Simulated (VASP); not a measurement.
# BaMg2 (P6_3/mmc) in VASP: further runs

BaMg2 is run at these levels: r2SCAN; tasks: single point.

Program: VASP 6.6.1. These are calculated values, not measurements. Logs are shortened: lines on timing, memory, paths and dates and some standing lists are left out, and cuts for length are marked.

### 1 The cell of the first run

Symmetry: P6_3/mmc, No. 194, hexagonal system. The conventional cell has a = 6.592 Å, b = 6.592 Å, c = 10.413 Å, α = 90.00°, β = 90.00°, γ = 120.00°. Ba (site symmetry 3m) has 12 Mg at 3.75 to 3.87 Å and 4 Ba at 3.98 to 4.04 Å within 4.9 Å. Mg (site symmetry -3m) has 6 Mg at 3.18 Å and 6 Ba at 3.85 Å within 4.2 Å. Mg (site symmetry mm2) has 6 Mg at 3.18 to 3.41 Å and 6 Ba at 3.75 to 3.87 Å within 4.2 Å.

### 2 Single point, r2SCAN

POSCAR

```
BaMg2
1.0
    6.5918433722      0.0000000029      0.0000000000
   -3.2959216886      5.7087038167      0.0000000000
    0.0000000000      0.0000000000     10.4133207900
Ba Mg
4 8
Direct
    0.3333333333      0.6666666667      0.0558221143
    0.6666666667      0.3333333333      0.5558221143
    0.3333333333      0.6666666667      0.4441778857
    0.6666666667      0.3333333333      0.9441778857
    0.0000000000      0.0000000000      0.0000000000
    0.0000000000      0.0000000000      0.5000000000
    0.8393424830      0.6786849661      0.2500000000
    0.1606575170      0.8393424830      0.7500000000
    0.3213150339      0.1606575170      0.2500000000
    0.1606575170      0.3213150339      0.7500000000
    0.8393424830      0.1606575170      0.2500000000
    0.6786849661      0.8393424830      0.7500000000
```

INCAR.step1

```
PREC = Accurate
ENCUT = 520
ISMEAR = -1
SIGMA = 0.1
LREAL = False
LASPH = True
NELM = 80
NBANDS = 40
GGA = PE
ALGO = Normal
EDIFF = 1E-4
LWAVE = True
LCHARG = False
```

INCAR.step2

```
PREC = Accurate
ENCUT = 520
EDIFF = 1E-6
ISMEAR = -1
SIGMA = 0.1
LREAL = False
LASPH = True
NELM = 80
ALGO = Normal
ISIF = 2
LWAVE = False
LCHARG = True
METAGGA = R2SCAN
LMIXTAU = True
LELF = True
LVHAR = True
NBANDS = 40
ISTART = 1
```

KPOINTS

```
regular mesh
0
Gamma
  6 6 4
```

Potentials or basis: VASP PAW PBE potentials, release 64 (Ba_sv, Mg).

On the command line:

```console
cat potpaw_PBE.64/Ba_sv/POTCAR potpaw_PBE.64/Mg/POTCAR > POTCAR
cp INCAR.step1 INCAR
mpirun -np 1 vasp_std > vasp.out
cp INCAR.step2 INCAR
mpirun -np 1 vasp_std > vasp.out
```

OUTCAR:

```text
PREC = Accurate
   ENCUT = 520
   EDIFF = 1E-6
   ISMEAR = -1
   LREAL = False
   LASPH = True
   NELM = 80
   ISIF = 2
   METAGGA = R2SCAN
   ISTART = 1

 ion  position               nearest neighbor table
   1  0.333  0.667  0.056-   8 3.75  12 3.75  10 3.75   5 3.85   5 3.85   5 3.85   7 3.87   7 3.87
                             9 3.87   9 3.87  11 3.87  11 3.87   4 3.98   4 3.98   4 3.98   3 4.04
   2  0.667  0.333  0.556-  11 3.75   9 3.75   7 3.75   6 3.85   6 3.85   6 3.85  10 3.87  10 3.87
                            12 3.87  12 3.87   8 3.87   8 3.87   3 3.98   3 3.98   3 3.98   4 4.04
   3  0.333  0.667  0.444-   8 3.75  12 3.75  10 3.75   6 3.85   6 3.85   6 3.85   7 3.87   7 3.87
                             9 3.87   9 3.87  11 3.87  11 3.87   2 3.98   2 3.98   2 3.98   1 4.04
   4  0.667  0.333  0.944-  11 3.75   9 3.75   7 3.75   5 3.85   5 3.85   5 3.85  10 3.87  10 3.87
                            12 3.87  12 3.87   8 3.87   8 3.87   1 3.98   1 3.98   1 3.98   2 4.04
   5  0.000  0.000  0.000-   9 3.18  12 3.18  10 3.18   7 3.18  11 3.18   8 3.18   1 3.85   4 3.85
                             4 3.85   1 3.85   4 3.85   1 3.85
   6  0.000  0.000  0.500-   9 3.18  12 3.18  10 3.18   7 3.18  11 3.18   8 3.18   2 3.85   3 3.85
                             2 3.85   3 3.85   2 3.85   3 3.85
   7  0.839  0.679  0.250-  11 3.18   9 3.18   5 3.18   6 3.18  11 3.41   9 3.41   2 3.75   4 3.75
                             3 3.87   1 3.87   3 3.87   1 3.87
   8  0.161  0.839  0.750-  12 3.18  10 3.18   5 3.18   6 3.18  12 3.41  10 3.41   3 3.75   1 3.75
                             2 3.87   4 3.87   4 3.87   2 3.87
   9  0.321  0.161  0.250-  11 3.18   7 3.18   5 3.18   6 3.18  11 3.41   7 3.41   2 3.75   4 3.75
                             3 3.87   1 3.87   1 3.87   3 3.87
  10  0.161  0.321  0.750-   8 3.18  12 3.18   5 3.18   6 3.18   8 3.41  12 3.41   1 3.75   3 3.75
                             2 3.87   4 3.87   4 3.87   2 3.87
  11  0.839  0.161  0.250-   9 3.18   7 3.18   5 3.18   6 3.18   9 3.41   7 3.41   4 3.75   2 3.75
                             3 3.87   1 3.87   1 3.87   3 3.87
  12  0.679  0.839  0.750-   8 3.18  10 3.18   5 3.18   6 3.18   8 3.41  10 3.41   1 3.75   3 3.75
                             2 3.87   4 3.87   2 3.87   4 3.87

  LATTYP: Found a hexagonal cell.
 ALAT       =     6.5918433722
 C/A-ratio  =     1.5797281886

  Lattice vectors:

 A1 = (   6.5918433722,   0.0000000029,   0.0000000000)
 A2 = (  -3.2959216886,   5.7087038167,   0.0000000000)
 A3 = (   0.0000000000,   0.0000000000,  10.4133207900)

Analysis of symmetry for initial positions (statically):
=====================================================================
 Subroutine PRICEL returns:
 Original cell was already a primitive cell.

 Routine SETGRP: Setting up the symmetry group for a
 hexagonal supercell.

 Subroutine GETGRP returns: Found 24 space group operations
 (whereof 12 operations were pure point group operations)
 out of a pool of 24 trial point group operations.

The static configuration has the point symmetry D_3d.
 The point group associated with its full space group is D_6h.

Analysis of symmetry for dynamics (positions and initial velocities):
=====================================================================
 Subroutine PRICEL returns:
 Original cell was already a primitive cell.

 Routine SETGRP: Setting up the symmetry group for a
 hexagonal supercell.

 Subroutine GETGRP returns: Found 24 space group operations
 (whereof 12 operations were pure point group operations)
 out of a pool of 24 trial point group operations.

The dynamic configuration has the point symmetry D_3d.
 The point group associated with its full space group is D_6h.

 Subroutine INISYM returns: Found 24 space group operations
 (whereof 12 operations are pure point group operations),
 and found     1 'primitive' translations

----------------------------------------------------------------------------------------

                                     Primitive cell

  volume of cell :     391.8624

  direct lattice vectors                    reciprocal lattice vectors
     6.591843372  0.000000003  0.000000000     0.151702634  0.087585556  0.000000000
    -3.295921689  5.708703817  0.000000000    -0.000000000  0.175171113  0.000000000
     0.000000000  0.000000000 10.413320790     0.000000000  0.000000000  0.096030846

  length of vectors
     6.591843372  6.591843372 10.413320790     0.175171113  0.175171113  0.096030846

  position of ions in fractional coordinates (direct lattice)
     0.333333333  0.666666667  0.055822114
     0.666666667  0.333333333  0.555822114
     0.333333333  0.666666667  0.444177886
     0.666666667  0.333333333  0.944177886
     0.000000000  0.000000000  0.000000000
     0.000000000  0.000000000  0.500000000
     0.839342483  0.678684966  0.250000000
     0.160657517  0.839342483  0.750000000
     0.321315034  0.160657517  0.250000000
[... 83 lines left out ...]
   TEBEG  =    0.0;   TEEND  =   0.0 temperature during run
   PSTRESS=    0.0 pullay stress
   NELECT =      56.0000    total number of electrons
   NUPDOWN=      -1.0000    fix difference up-down
   EMIN   =  10.00;   EMAX   =-10.00  energy-range for DOS
   EFERMI =   0.00;   METHOD = LEGACY
   ISMEAR =    -1;   SIGMA  =   0.10  broadening in eV -4-tet -1-fermi 0-gaus
   EFERMI_NEDOS =   21; number of points for ismear=-14 and -15
   IALGO  =     38    algorithm
   IMIX   =      4    mixing-type and parameters
     AMIX     =   0.40;   BMIX     =  1.00
     AMIX_MAG =   1.60;   BMIX_MAG =  1.00
  volume/ion in A,a.u.               =      32.66       220.37
  Fermi-wavevector in a.u.,A,eV,Ry     =   0.855906  1.617429  9.967299  0.732576
  Thomas-Fermi vector in A             =   1.972727
   LORBIT       =      0    0 simple, 1 ext, 2 COOP (PROOUT), +10 PAW based schemes
   METAGGA = R2SCAN    functional components
   LHFCALC =     F    Hartree Fock is set to
   AEXX    =    0.0000 exact exchange contribution
   IVDW    =     0    specifies the selected vdW correction
   LEPSILON=     F    determine dielectric tensor
   LRPA    =     F    only Hartree local field effects (RPA)
 non-spin polarized calculation
  energy-cutoff  :      520.00
  volume of cell :      391.86
 maximum number of plane-waves:     10587
 NGX is ok and might be reduce to    50
   NGX = 25   NGY = 25   NGZ = 39

 number of electron      56.0000003 magnetization

 Free energy of the ion-electron system (eV)
  ---------------------------------------------------
  ext. energy  EPLUGINS =         0.00000000
  ---------------------------------------------------
  free energy    TOTEN  =      -140.07338984 eV

  energy without entropy =     -139.77841701  energy(sigma->0) =     -139.92590342

 E-fermi :   2.3787     XC(G=0):  -8.7655

 val. band max:        2.3783996647   @ k =   0.1667  -0.0000   0.2500
 cond. band min:       2.3795535751   @ k =   0.1667   0.1667   0.2500
 fundamental gap:      0.0011539104
 Fermi energy:         2.3786536840

 k-point     1 :       0.0000    0.0000    0.0000
  band No.  band energies     occupation
      1     -27.0237      2.00000
      2     -26.9998      2.00000
      3     -26.9364      2.00000
      4     -26.9124      2.00000
      5     -12.0383      2.00000
      6     -12.0383      2.00000
[... 32 lines left out ...]
     39       4.9457      0.00000
     40       5.4334      0.00000

 k-point     2 :       0.1667   -0.0000    0.0000
  band No.  band energies     occupation
      1     -27.0186      2.00000
      2     -26.9946      2.00000
      3     -26.9416      2.00000
      4     -26.9176      2.00000
      5     -12.0819      2.00000
      6     -12.0523      2.00000
[... 806 lines left out ...]
     39       4.8898      0.00000
     40       4.8898      0.00000

 k-point    21 :       0.3333    0.3333    0.5000
  band No.  band energies     occupation
      1     -26.9801      2.00000
      2     -26.9801      2.00000
      3     -26.9563      2.00000
      4     -26.9563      2.00000
      5     -12.0985      2.00000
      6     -12.0985      2.00000
[... 32 lines left out ...]
     39       4.6197      0.00000
     40       4.6197      0.00000

------------------------ aborting loop because EDIFF is reached ----------------------------------------

  FORCE on cell =-STRESS in cart. coord.  units (eV):
  Direction    XX          YY          ZZ          XY          YZ          ZX
  --------------------------------------------------------------------------------------
  -------------------------------------------------------------------------------------
  Total        2.4379476      2.4379476      2.4930587      0.0000000     -0.0000000      0.0000000
  in kB        9.9678457      9.9678457     10.1931742      0.0000000     -0.0000000      0.0000000
  external PRESSURE =      10.0429552 kB  Pullay stress =       0.0000000 kB

 VOLUME and BASIS-vectors are now :
 -----------------------------------------------------------------------------
  energy-cutoff  :      520.00
  volume of cell :      391.86
      direct lattice vectors                 reciprocal lattice vectors
     6.591843372  0.000000003  0.000000000     0.151702634  0.087585556  0.000000000
    -3.295921689  5.708703817  0.000000000    -0.000000000  0.175171113  0.000000000
     0.000000000  0.000000000 10.413320790     0.000000000  0.000000000  0.096030846

 POSITION                                       TOTAL-FORCE (eV/Angst)
 -----------------------------------------------------------------------------------
     -0.00000      3.80580      0.58129         0.000000      0.000000      0.006369
      3.29592      1.90290      5.78795         0.000000      0.000000      0.006369
     -0.00000      3.80580      4.62537         0.000000      0.000000     -0.006369
      3.29592      1.90290      9.83203         0.000000      0.000000     -0.006369
      0.00000      0.00000      0.00000         0.000000      0.000000      0.000000
      0.00000      0.00000      5.20666         0.000000      0.000000      0.000000
      3.29592      3.87441      2.60333        -0.000000      0.009540     -0.000000
     -1.70738      4.79156      7.80999        -0.008262      0.004770     -0.000000
      1.58854      0.91715      2.60333        -0.008262     -0.004770      0.000000
     -0.00000      1.83429      7.80999         0.000000     -0.009540      0.000000
      5.00330      0.91715      2.60333         0.008262     -0.004770      0.000000
      1.70738      4.79156      7.80999         0.008262      0.004770     -0.000000
 -----------------------------------------------------------------------------------
    total drift:                               -0.000000      0.000000     -0.000000

  FREE ENERGIE OF THE ION-ELECTRON SYSTEM (eV)
  ---------------------------------------------------
  free  energy   TOTEN  =      -140.0733898374 eV

  energy  without entropy=     -139.7784170125  energy(sigma->0) =     -139.92590342
```

Wall time 16 min (1 thread of Intel Xeon Platinum 8488C (Sapphire Rapids), shared host); peak memory 0.64 GiB.

What came out:

```yaml
Free_energy: -140.0734 eV
Pressure: 1.0 GPa
Largest_force: 0.010 eV/Å
Band_gap_on_the_k_mesh: zero (bands 28 and 29 overlap by 0.84 eV)
```

Forces in eV/Å, atoms in the order of the input:
```
Ba   0.000  0.000  0.006
Ba   0.000  0.000  0.006
Ba   0.000  0.000 -0.006
Ba   0.000  0.000 -0.006
Mg   0.000  0.000  0.000
Mg   0.000  0.000  0.000
Mg   0.000  0.010  0.000
Mg  -0.008  0.005  0.000
Mg  -0.008 -0.005  0.000
Mg   0.000 -0.010  0.000
Mg   0.008 -0.005  0.000
Mg   0.008  0.005  0.000
```

Caveat: the PAW data sets were made with another functional, which shifts forces and pressure a little; spin-orbit coupling is left out, which moves the levels of the heavy elements.

### 3 Single point, r2SCAN

This run uses another cell than the first one, of 34.70 Å³/atom.

POSCAR

```
BaMg2
1.0
    6.7264077779      0.0000000000      0.0000000000
   -3.3632038889      5.8252400118      0.0000000000
    0.0000000000      0.0000000000     10.6258959900
Ba Mg
4 8
Direct
    0.3333333333      0.6666666667      0.0558588100
    0.6666666667      0.3333333333      0.5558588100
    0.3333333333      0.6666666667      0.4441411900
    0.6666666667      0.3333333333      0.9441411900
    0.0000000000      0.0000000000      0.0000000000
    0.0000000000      0.0000000000      0.5000000000
    0.8395363933      0.6790727867      0.2500000000
    0.1604636067      0.8395363933      0.7500000000
    0.3209272133      0.1604636067      0.2500000000
    0.1604636067      0.3209272133      0.7500000000
    0.8395363933      0.1604636067      0.2500000000
    0.6790727867      0.8395363933      0.7500000000
```

INCAR.step1

```
SYSTEM = BaMg2
ALGO = Normal
EDIFF = 1E-4
ENCUT = 520
GGA = PE
ISMEAR = -1
LASPH = .TRUE.
LCHARG = .FALSE.
LREAL = .FALSE.
LWAVE = .TRUE.
NBANDS = 40
NELM = 100
PREC = Accurate
SIGMA = 0.1
```

INCAR.step2

```
SYSTEM = BaMg2
ALGO = Normal
EDIFF = 1E-6
ENCUT = 520
ISIF = 2
ISMEAR = -1
ISTART = 1
LASPH = .TRUE.
LCHARG = .FALSE.
LMIXTAU = .TRUE.
LREAL = .FALSE.
LWAVE = .FALSE.
METAGGA = R2SCAN
NBANDS = 40
NELM = 100
PREC = Accurate
SIGMA = 0.1
```

KPOINTS

```
k-points
0
G
  6 6 4
  0 0 0
```

Potentials or basis: VASP PAW PBE potentials, release 64 (Ba_sv, Mg).

On the command line:

```console
cat potpaw_PBE.64/Ba_sv/POTCAR potpaw_PBE.64/Mg/POTCAR > POTCAR
cp INCAR.step1 INCAR
mpirun -np 1 vasp_std > vasp.out
cp INCAR.step2 INCAR
mpirun -np 1 vasp_std > vasp.out
```

Wall time 66 min (1 thread of Intel Xeon 8259CL, shared host); peak memory 0.69 GiB.

The run converged. Its results:

```yaml
Free_energy: -140.1128 eV
Pressure: -0.4 GPa
Largest_force: 0.023 eV/Å
Band_gap_on_the_k_mesh: zero (bands 28 and 29 overlap by 0.81 eV)
```

Forces on the atoms (eV/Å):
```
Ba   0.000  0.000  0.009
Ba   0.000  0.000  0.009
Ba   0.000  0.000 -0.009
Ba   0.000  0.000 -0.009
Mg   0.000  0.000  0.000
Mg   0.000  0.000  0.000
Mg   0.000  0.023  0.000
Mg  -0.020  0.012  0.000
Mg  -0.020 -0.012  0.000
Mg   0.000 -0.023  0.000
Mg   0.020 -0.012  0.000
Mg   0.020  0.012  0.000
```

Levels at points of the mesh, in eV from the Fermi level:
| k point | band 26 | band 27 | band 28 | band 29 | band 30 | band 31 |
| --- | --- | --- | --- | --- | --- | --- |
| (0.00, 0.00, 0.00) | -0.57 | -0.57 | -0.50 | -0.50 | -0.34 | 0.17 |
| (0.50, 0.00, 0.00) | -0.63 | -0.14 | 0.14 | 0.41 | 0.65 | 0.79 |
| (0.00, 0.00, 0.50) | -1.02 | -0.30 | -0.30 | -0.30 | -0.30 | 0.49 |
| (0.50, 0.00, 0.50) | -1.04 | -0.01 | -0.01 | 0.18 | 0.18 | 0.86 |

Caveat: the PAW data sets were made with another functional, which shifts forces and pressure a little; spin-orbit coupling is left out, which moves the levels of the heavy elements.

### 4 Single point, r2SCAN

This run uses another cell than the first one, of 31.97 Å³/atom.

POSCAR

```
BaMg2
1.0
    6.5457450550      0.0000000000      0.0000000000
   -3.2728725275      5.6687815043      0.0000000000
    0.0000000000      0.0000000000     10.3404979900
Ba Mg
4 8
Direct
    0.3333333333      0.6666666667      0.0557685577
    0.6666666667      0.3333333333      0.5557685577
    0.3333333333      0.6666666667      0.4442314423
    0.6666666667      0.3333333333      0.9442314423
    0.0000000000      0.0000000000      0.0000000000
    0.0000000000      0.0000000000      0.5000000000
    0.8392117275      0.6784234549      0.2500000000
    0.1607882725      0.8392117275      0.7500000000
    0.3215765451      0.1607882725      0.2500000000
    0.1607882725      0.3215765451      0.7500000000
    0.8392117275      0.1607882725      0.2500000000
    0.6784234549      0.8392117275      0.7500000000
```

INCAR.step1

```
SYSTEM = BaMg2
PREC = Accurate
ENCUT = 520
ISMEAR = -1
SIGMA = 0.1
LREAL = .False.
LASPH = .True.
NELM = 60
NBANDS = 40
GGA = PE
ALGO = Normal
EDIFF = 1E-4
LWAVE = .True.
LCHARG = .False.
```

INCAR.step2

```
SYSTEM = BaMg2
PREC = Accurate
ENCUT = 520
EDIFF = 1E-6
ISMEAR = -1
SIGMA = 0.1
LREAL = .False.
LASPH = .True.
NELM = 60
ALGO = Normal
ISIF = 2
LWAVE = .False.
LCHARG = .False.
METAGGA = R2SCAN
LMIXTAU = .True.
NBANDS = 40
ISTART = 1
```

KPOINTS

```
Automatic mesh
0
Gamma
  6 6 4
  0 0 0
```

On the command line:

```console
cat potpaw_PBE.64/Ba_sv/POTCAR potpaw_PBE.64/Mg/POTCAR > POTCAR
cp INCAR.step1 INCAR
mpirun -np 1 vasp_std > vasp.out
cp INCAR.step2 INCAR
mpirun -np 1 vasp_std > vasp.out
```

Wall time 16 min (1 thread of AMD EPYC 9R45 (Zen 5), shared host); peak memory 0.62 GiB.

Results (log left out):

```yaml
Free_energy: -140.0077 eV
Pressure: 1.6 GPa
Largest_force: 0.007 eV/Å
Band_gap_on_the_k_mesh: zero (bands 28 and 29 overlap by 0.86 eV)
```

Forces on the atoms (eV/Å):
```
Ba   0.000  0.000  0.007
Ba   0.000  0.000  0.007
Ba   0.000  0.000 -0.007
Ba   0.000  0.000 -0.007
Mg   0.000  0.000  0.000
Mg   0.000  0.000  0.000
Mg   0.000  0.007  0.000
Mg  -0.006  0.004  0.000
Mg  -0.006 -0.004  0.000
Mg   0.000 -0.007  0.000
Mg   0.006 -0.004  0.000
Mg   0.006  0.004  0.000
```

Levels at points of the mesh, in eV from the Fermi level:
```csv
k point,band 26,band 27,band 28,band 29,band 30,band 31
"(0.00, 0.00, 0.00)",-0.62,-0.62,-0.56,-0.56,-0.33,0.24
"(0.50, 0.00, 0.00)",-0.66,-0.16,0.17,0.48,0.64,0.87
"(0.00, 0.00, 0.50)",-1.06,-0.34,-0.34,-0.34,-0.34,0.53
"(0.50, 0.00, 0.50)",-1.04,0.04,0.04,0.14,0.14,0.85
```

Caveat: the PAW data sets were made with another functional, which shifts forces and pressure a little; spin-orbit coupling is left out, which moves the levels of the heavy elements.

### 5 The runs side by side

```csv
cell,gap on the mesh (eV),pressure (GPa),largest force (eV/Å)
"a = 6.592, b = 6.592, c = 10.413 Å, angles 90.0, 90.0, 120.0°, 12 atoms, atomic positions A",none,1.0,0.01
"a = 6.726, b = 6.726, c = 10.626 Å, angles 90.0, 90.0, 120.0°, 12 atoms, atomic positions B",none,-0.4,0.02
"a = 6.546, b = 6.546, c = 10.340 Å, angles 90.0, 90.0, 120.0°, 12 atoms, atomic positions C",none,1.6,0.01
```

Alike in all rows: task single point; level r2SCAN; potentials or basis VASP PAW PBE potentials, release 64 (Ba_sv, Mg); no spin polarisation; k mesh 6 × 6 × 4; cutoff (eV) 520; smearing fermi-dirac 0.1 eV.

Caveats: the PAW data sets were made with another functional, which shifts forces and pressure a little; spin-orbit coupling is left out, which moves the levels of the heavy elements.

Absolute energies hang on the potentials; compare differences alone.
